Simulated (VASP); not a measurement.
# TiBr2 (P-3m1) in VASP: single point with r2SCAN+U

Aim: the single point of TiBr2 with r2SCAN+U.

All numbers are computed with VASP 6.6.1; they aren't measurements. Logs are shortened: lines on timing, memory, paths and dates and some standing lists are left out, and cuts for length are marked.

### 1 The cell of the first run

The structure is trigonal, space group P-3m1 (No. 164). The conventional cell has a = 3.629 Å, b = 3.629 Å, c = 6.492 Å, α = 90.00°, β = 90.00°, γ = 120.00°. Ti (site symmetry -3m) has 6 Br at 2.65 Å within 3.5 Å. Within 3.5 Å of Br (site symmetry 3m) lie 3 Ti at 2.65 Å.

### 2 Single point, r2SCAN+U

The input, POSCAR:

```
TiBr2
1.0
    3.6290000000      0.0000000000      0.0000000000
   -1.8145000000      3.1428061903      0.0000000000
    0.0000000000      0.0000000000      6.4920000000
Ti Br
1 2
Direct
    0.0000000000      0.0000000000      0.0000000000
    0.3333333333      0.6666666667      0.2500000000
    0.6666666667      0.3333333333      0.7500000000
```

The input, INCAR.step1:

```
SYSTEM = TiBr2
ALGO = Normal
EDIFF = 1E-4
ENCUT = 520
GGA = PE
ISMEAR = -1
LASPH = .True.
LCHARG = .False.
LDAU = .True.
LDAUJ = 0 0
LDAUL = 2 -1
LDAUTYPE = 2
LDAUU = 3 0
LMAXMIX = 4
LREAL = .False.
LWAVE = .True.
NBANDS = 20
NELM = 150
PREC = Accurate
SIGMA = 0.05
```

The input, INCAR.step2:

```
SYSTEM = TiBr2
ALGO = Normal
EDIFF = 1E-6
ENCUT = 520
ISIF = 2
ISMEAR = -1
ISTART = 1
LASPH = .True.
LCHARG = .False.
LDAU = .True.
LDAUJ = 0 0
LDAUL = 2 -1
LDAUPRINT = 1
LDAUTYPE = 2
LDAUU = 3 0
LMAXMIX = 4
LMIXTAU = .True.
LREAL = .False.
LWAVE = .False.
METAGGA = R2SCAN
NBANDS = 20
NELM = 150
PREC = Accurate
SIGMA = 0.05
```

The input, KPOINTS:

```
k-points
0
Gamma
  6 6 3
  0 0 0
```

Potentials or basis: VASP PAW PBE potentials, release 64 (Ti_sv, Br).

Started as:

```bash
cat potpaw_PBE.64/Ti_sv/POTCAR potpaw_PBE.64/Br/POTCAR > POTCAR
cp INCAR.step1 INCAR
mpirun -np 1 vasp_std > vasp.out
cp INCAR.step2 INCAR
mpirun -np 1 vasp_std > vasp.out
```

OUTCAR:

```text
SYSTEM = TiBr2
   EDIFF = 1E-6
   ENCUT = 520
   ISIF = 2
   ISMEAR = -1
   ISTART = 1
   LASPH = .True.
   LREAL = .False.
   METAGGA = R2SCAN
   NELM = 150
   PREC = Accurate

 ion  position               nearest neighbor table
   1  0.000  0.000  0.000-   2 2.65   3 2.65   2 2.65   3 2.65   3 2.65   2 2.65
   2  0.333  0.667  0.250-   1 2.65   1 2.65   1 2.65
   3  0.667  0.333  0.750-   1 2.65   1 2.65   1 2.65

  LATTYP: Found a hexagonal cell.
 ALAT       =     3.6290000000
 C/A-ratio  =     1.7889225682

  Lattice vectors:

 A1 = (   3.6290000000,   0.0000000000,   0.0000000000)
 A2 = (  -1.8145000000,   3.1428061903,   0.0000000000)
 A3 = (   0.0000000000,   0.0000000000,   6.4920000000)

Analysis of symmetry for initial positions (statically):
=====================================================================
 Subroutine PRICEL returns:
 Original cell was already a primitive cell.

 Routine SETGRP: Setting up the symmetry group for a
 hexagonal supercell.

 Subroutine GETGRP returns: Found 12 space group operations
 (whereof 12 operations were pure point group operations)
 out of a pool of 24 trial point group operations.

The static configuration has the point symmetry D_3d.

Analysis of symmetry for dynamics (positions and initial velocities):
=====================================================================
 Subroutine PRICEL returns:
 Original cell was already a primitive cell.

 Routine SETGRP: Setting up the symmetry group for a
 hexagonal supercell.

 Subroutine GETGRP returns: Found 12 space group operations
 (whereof 12 operations were pure point group operations)
 out of a pool of 24 trial point group operations.

The dynamic configuration has the point symmetry D_3d.

 Subroutine INISYM returns: Found 12 space group operations
 (whereof 12 operations are pure point group operations),
 and found     1 'primitive' translations

----------------------------------------------------------------------------------------

                                     Primitive cell

  volume of cell :      74.0428

  direct lattice vectors                    reciprocal lattice vectors
     3.629000000  0.000000000  0.000000000     0.275558005  0.159093488  0.000000000
    -1.814500000  3.142806190  0.000000000     0.000000000  0.318186977  0.000000000
     0.000000000  0.000000000  6.492000000     0.000000000  0.000000000  0.154035736

  length of vectors
     3.629000000  3.629000000  6.492000000     0.318186977  0.318186977  0.154035736

  position of ions in fractional coordinates (direct lattice)
     0.000000000  0.000000000  0.000000000
     0.333333333  0.666666667  0.250000000
     0.666666667  0.333333333  0.750000000

  ion indices of the primitive-cell ions
   primitive index   ion index
                 1           1
                 2           2
                 3           3

----------------------------------------------------------------------------------------

 KPOINTS: k-points

Automatic generation of k-mesh.
 Grid dimensions read from file:
 generate k-points for:    6    6    3

 Generating k-lattice:

  Cartesian coordinates                     Fractional coordinates (reciprocal lattice)
     0.045926334  0.026515581  0.000000000     0.166666667 -0.000000000  0.000000000
     0.000000000  0.053031163  0.000000000     0.000000000  0.166666667  0.000000000
[... 33 lines left out ...]
   number of dos      NEDOS =    301   number of ions     NIONS =      3
   total plane-waves  NPLWV =  37632
   dimension x,y,z NGX =    28 NGY =   28 NGZ =   48
   dimension x,y,z NGXF=    56 NGYF=   56 NGZF=   96
   ions per type =               1   2
   NGX,Y,Z   is equivalent  to a cutoff of  12.83, 12.83, 12.29 a.u.
   NGXF,Y,Z  is equivalent  to a cutoff of  25.65, 25.65, 24.58 a.u.
 SYSTEM =  TiBr2
   PREC   = accura    normal or accurate (medium, high low for compatibility)
   ISTART =      1    job   : 0-new  1-cont  2-samecut
   ICHARG =      0    charge: 1-file 2-atom 10-const
   ISPIN  =      1    spin polarized calculation?
   LNONCOLLINEAR =      F non collinear calculations
   LSORBIT =      F    spin-orbit coupling
   LASPH  =      T    aspherical Exc in radial PAW
   ENCUT  =  520.0 eV  38.22 Ry    6.18 a.u.   6.75  6.75 12.07*2*pi/ulx,y,z
   NELM   =    150;   NELMIN=  2; NELMDL=  0     # of ELM steps
   EDIFF  = 0.1E-05   stopping-criterion for ELM
   LREAL  =      F    real-space projection
   EDIFFG = 0.1E-04   stopping-criterion for IOM
   NSW    =      0    number of steps for IOM
   IBRION =     -1    ionic relax: 0-MD 1-quasi-New 2-CG
   NFREE  =      0    steps in history (QN), initial steepest desc. (CG)
   ISIF   =      2    stress and relaxation
   ISYM   =      2    0-nonsym 1-usesym 2-fastsym
   POTIM  = 0.5000    time-step for ionic-motion
   TEBEG  =    0.0;   TEEND  =   0.0 temperature during run
   PSTRESS=    0.0 pullay stress
   NELECT =      26.0000    total number of electrons
   NUPDOWN=      -1.0000    fix difference up-down
   EMIN   =  10.00;   EMAX   =-10.00  energy-range for DOS
   EFERMI =   0.00;   METHOD = LEGACY
   ISMEAR =    -1;   SIGMA  =   0.05  broadening in eV -4-tet -1-fermi 0-gaus
   EFERMI_NEDOS =   21; number of points for ismear=-14 and -15
   IALGO  =     38    algorithm
   IMIX   =      4    mixing-type and parameters
     AMIX     =   0.40;   BMIX     =  1.00
     AMIX_MAG =   1.60;   BMIX_MAG =  1.00
  volume/ion in A,a.u.               =      24.68       166.56
  Fermi-wavevector in a.u.,A,eV,Ry     =   1.154972  2.182581 18.149643  1.333961
  Thomas-Fermi vector in A             =   2.291605
   LORBIT       =      0    0 simple, 1 ext, 2 COOP (PROOUT), +10 PAW based schemes
 LDA+U is selected, type is set to LDAUTYPE =  2
   angular momentum for each species LDAUL =     2   -1
   U (eV)           for each species LDAUU =   3.0  0.0
   J (eV)           for each species LDAUJ =   0.0  0.0
   METAGGA = R2SCAN    functional components
   LHFCALC =     F    Hartree Fock is set to
   AEXX    =    0.0000 exact exchange contribution
   IVDW    =     0    specifies the selected vdW correction
   LEPSILON=     F    determine dielectric tensor
   LRPA    =     F    only Hartree local field effects (RPA)
 non-spin polarized calculation
  energy-cutoff  :      520.00
  volume of cell :       74.04
 maximum number of plane-waves:      2007
 NGX is ok and might be reduce to    28
   NGX = 13   NGY = 13   NGZ = 25

atom =   1  type =  1  l = 2

 onsite density matrix

spin component  1

  0.2094 -0.0000  0.0000  0.1184  0.0000
 -0.0000  0.2113 -0.0000  0.0000  0.1184
  0.0000 -0.0000  0.0975  0.0000 -0.0000
  0.1184  0.0000  0.0000  0.2113 -0.0000
  0.0000  0.1184 -0.0000 -0.0000  0.2094

spin component  2

  0.2094 -0.0000  0.0000  0.1184  0.0000
 -0.0000  0.2113 -0.0000  0.0000  0.1184
  0.0000 -0.0000  0.0975  0.0000 -0.0000
  0.1184  0.0000  0.0000  0.2113 -0.0000
  0.0000  0.1184 -0.0000 -0.0000  0.2094

 occupancies and eigenvectors

  o =  0.0920  v = -0.0000 -0.7042  0.0000  0.0000  0.7100  0.0000  0.0000  0.0000  0.0000  0.0000      0.0000  0.0000  0.0000  0.0000  0.0000  0.0000  0.0000  0.0000  0.0000  0.0000
  o =  0.0920  v =  0.0000  0.0000  0.0000  0.0000  0.0000 -0.0000 -0.7042  0.0000  0.0000  0.7100      0.0000  0.0000  0.0000  0.0000  0.0000  0.0000  0.0000  0.0000  0.0000  0.0000
  o =  0.0920  v =  0.7100 -0.0000  0.0000 -0.7042  0.0000  0.0000  0.0000  0.0000  0.0000  0.0000      0.0000  0.0000  0.0000  0.0000  0.0000  0.0000  0.0000  0.0000  0.0000  0.0000
  o =  0.0920  v =  0.0000  0.0000  0.0000  0.0000  0.0000  0.7100 -0.0000  0.0000 -0.7042  0.0000      0.0000  0.0000  0.0000  0.0000  0.0000  0.0000  0.0000  0.0000  0.0000  0.0000
  o =  0.0975  v = -0.0000 -0.0000 -1.0000  0.0000  0.0000  0.0000  0.0000  0.0000  0.0000  0.0000      0.0000  0.0000  0.0000  0.0000  0.0000  0.0000  0.0000  0.0000  0.0000  0.0000
  o =  0.0975  v =  0.0000  0.0000  0.0000  0.0000  0.0000 -0.0000 -0.0000 -1.0000  0.0000  0.0000      0.0000  0.0000  0.0000  0.0000  0.0000  0.0000  0.0000  0.0000  0.0000  0.0000
  o =  0.3287  v =  0.0000  0.0000  0.0000  0.0000  0.0000  0.0000 -0.7100  0.0000 -0.0000 -0.7042      0.0000  0.0000  0.0000  0.0000  0.0000  0.0000  0.0000  0.0000  0.0000  0.0000
  o =  0.3287  v =  0.0000 -0.7100  0.0000 -0.0000 -0.7042  0.0000  0.0000  0.0000  0.0000  0.0000      0.0000  0.0000  0.0000  0.0000  0.0000  0.0000  0.0000  0.0000  0.0000  0.0000
  o =  0.3287  v =  0.7042  0.0000  0.0000  0.7100  0.0000  0.0000  0.0000  0.0000  0.0000  0.0000      0.0000  0.0000  0.0000  0.0000  0.0000  0.0000  0.0000  0.0000  0.0000  0.0000
  o =  0.3287  v =  0.0000  0.0000  0.0000  0.0000  0.0000  0.7042  0.0000  0.0000  0.7100  0.0000      0.0000  0.0000  0.0000  0.0000  0.0000  0.0000  0.0000  0.0000  0.0000  0.0000

 number of electron      26.0000003 magnetization

 Free energy of the ion-electron system (eV)
  ---------------------------------------------------
  ext. energy  EPLUGINS =         0.00000000
  ---------------------------------------------------
  free energy    TOTEN  =       -40.80201671 eV

  energy without entropy =      -40.78298955  energy(sigma->0) =      -40.79250313

 E-fermi :   5.2825     XC(G=0):  -9.7863

 val. band max:        5.2024048278   @ k =   0.1667   0.1667   0.0000
 cond. band min:       5.3528460966   @ k =   0.1667   0.1667   0.0000
 fundamental gap:      0.1504412688
 Fermi energy:         5.2825203230

 k-point     1 :       0.0000    0.0000    0.0000
  band No.  band energies     occupation
      1     -55.5898      2.00000
      2     -30.9574      2.00000
      3     -30.7353      2.00000
      4     -30.7353      2.00000
      5     -13.0882      2.00000
      6     -12.4458      2.00000
[... 380 lines left out ...]
     19      10.7271      0.00000
     20      10.7271      0.00000

------------------------ aborting loop because EDIFF is reached ----------------------------------------

  FORCE on cell =-STRESS in cart. coord.  units (eV):
  Direction    XX          YY          ZZ          XY          YZ          ZX
  --------------------------------------------------------------------------------------
  -------------------------------------------------------------------------------------
  Total        0.1876740      0.1876740      0.2807128      0.0000000      0.0000000      0.0000000
  in kB        4.0609875      4.0609875      6.0742093      0.0000000      0.0000000      0.0000000
  external PRESSURE =       4.7320614 kB  Pullay stress =       0.0000000 kB

 VOLUME and BASIS-vectors are now :
 -----------------------------------------------------------------------------
  energy-cutoff  :      520.00
  volume of cell :       74.04
      direct lattice vectors                 reciprocal lattice vectors
     3.629000000  0.000000000  0.000000000     0.275558005  0.159093488  0.000000000
    -1.814500000  3.142806190  0.000000000     0.000000000  0.318186977  0.000000000
     0.000000000  0.000000000  6.492000000     0.000000000  0.000000000  0.154035736

 POSITION                                       TOTAL-FORCE (eV/Angst)
 -----------------------------------------------------------------------------------
      0.00000      0.00000      0.00000        -0.000000      0.000000      0.000000
     -0.00000      2.09520      1.62300         0.000000      0.000000     -0.043699
      1.81450      1.04760      4.86900        -0.000000     -0.000000      0.043699
 -----------------------------------------------------------------------------------
    total drift:                               -0.000000     -0.000000     -0.000000

  FREE ENERGIE OF THE ION-ELECTRON SYSTEM (eV)
  ---------------------------------------------------
  free  energy   TOTEN  =       -40.8020167076 eV

  energy  without entropy=      -40.7829895512  energy(sigma->0) =      -40.79250313
```

It took 68 s on 1 thread of Intel Xeon 6975P-C (Granite Rapids), shared host; peak memory 0.2 GiB.

Results:

* Free energy: -40.8020 eV
* Pressure: 0.5 GPa
* Largest force: 0.044 eV/Å
* Band gap on the k mesh: zero (band 13 reaches 5.75 eV, above the bottom of band 14 at 5.06 eV)

Forces in eV/Å, atoms in the order of the input:
```
Ti   0.000  0.000  0.000
Br   0.000  0.000 -0.044
Br   0.000  0.000  0.044
```

Eigenvalues of the final occupation matrices:
| site | spin | trace | eigenvalues |
| --- | --- | --- | --- |
| site 1 d | 1 | 0.94 | 0.09 0.09 0.10 0.33 0.33 |
| site 1 d | 2 | 0.94 | 0.09 0.09 0.10 0.33 0.33 |

Caveat: the PAW data sets were made with another functional, which shifts forces and pressure a little; U without spin polarisation on a metal has little footing.
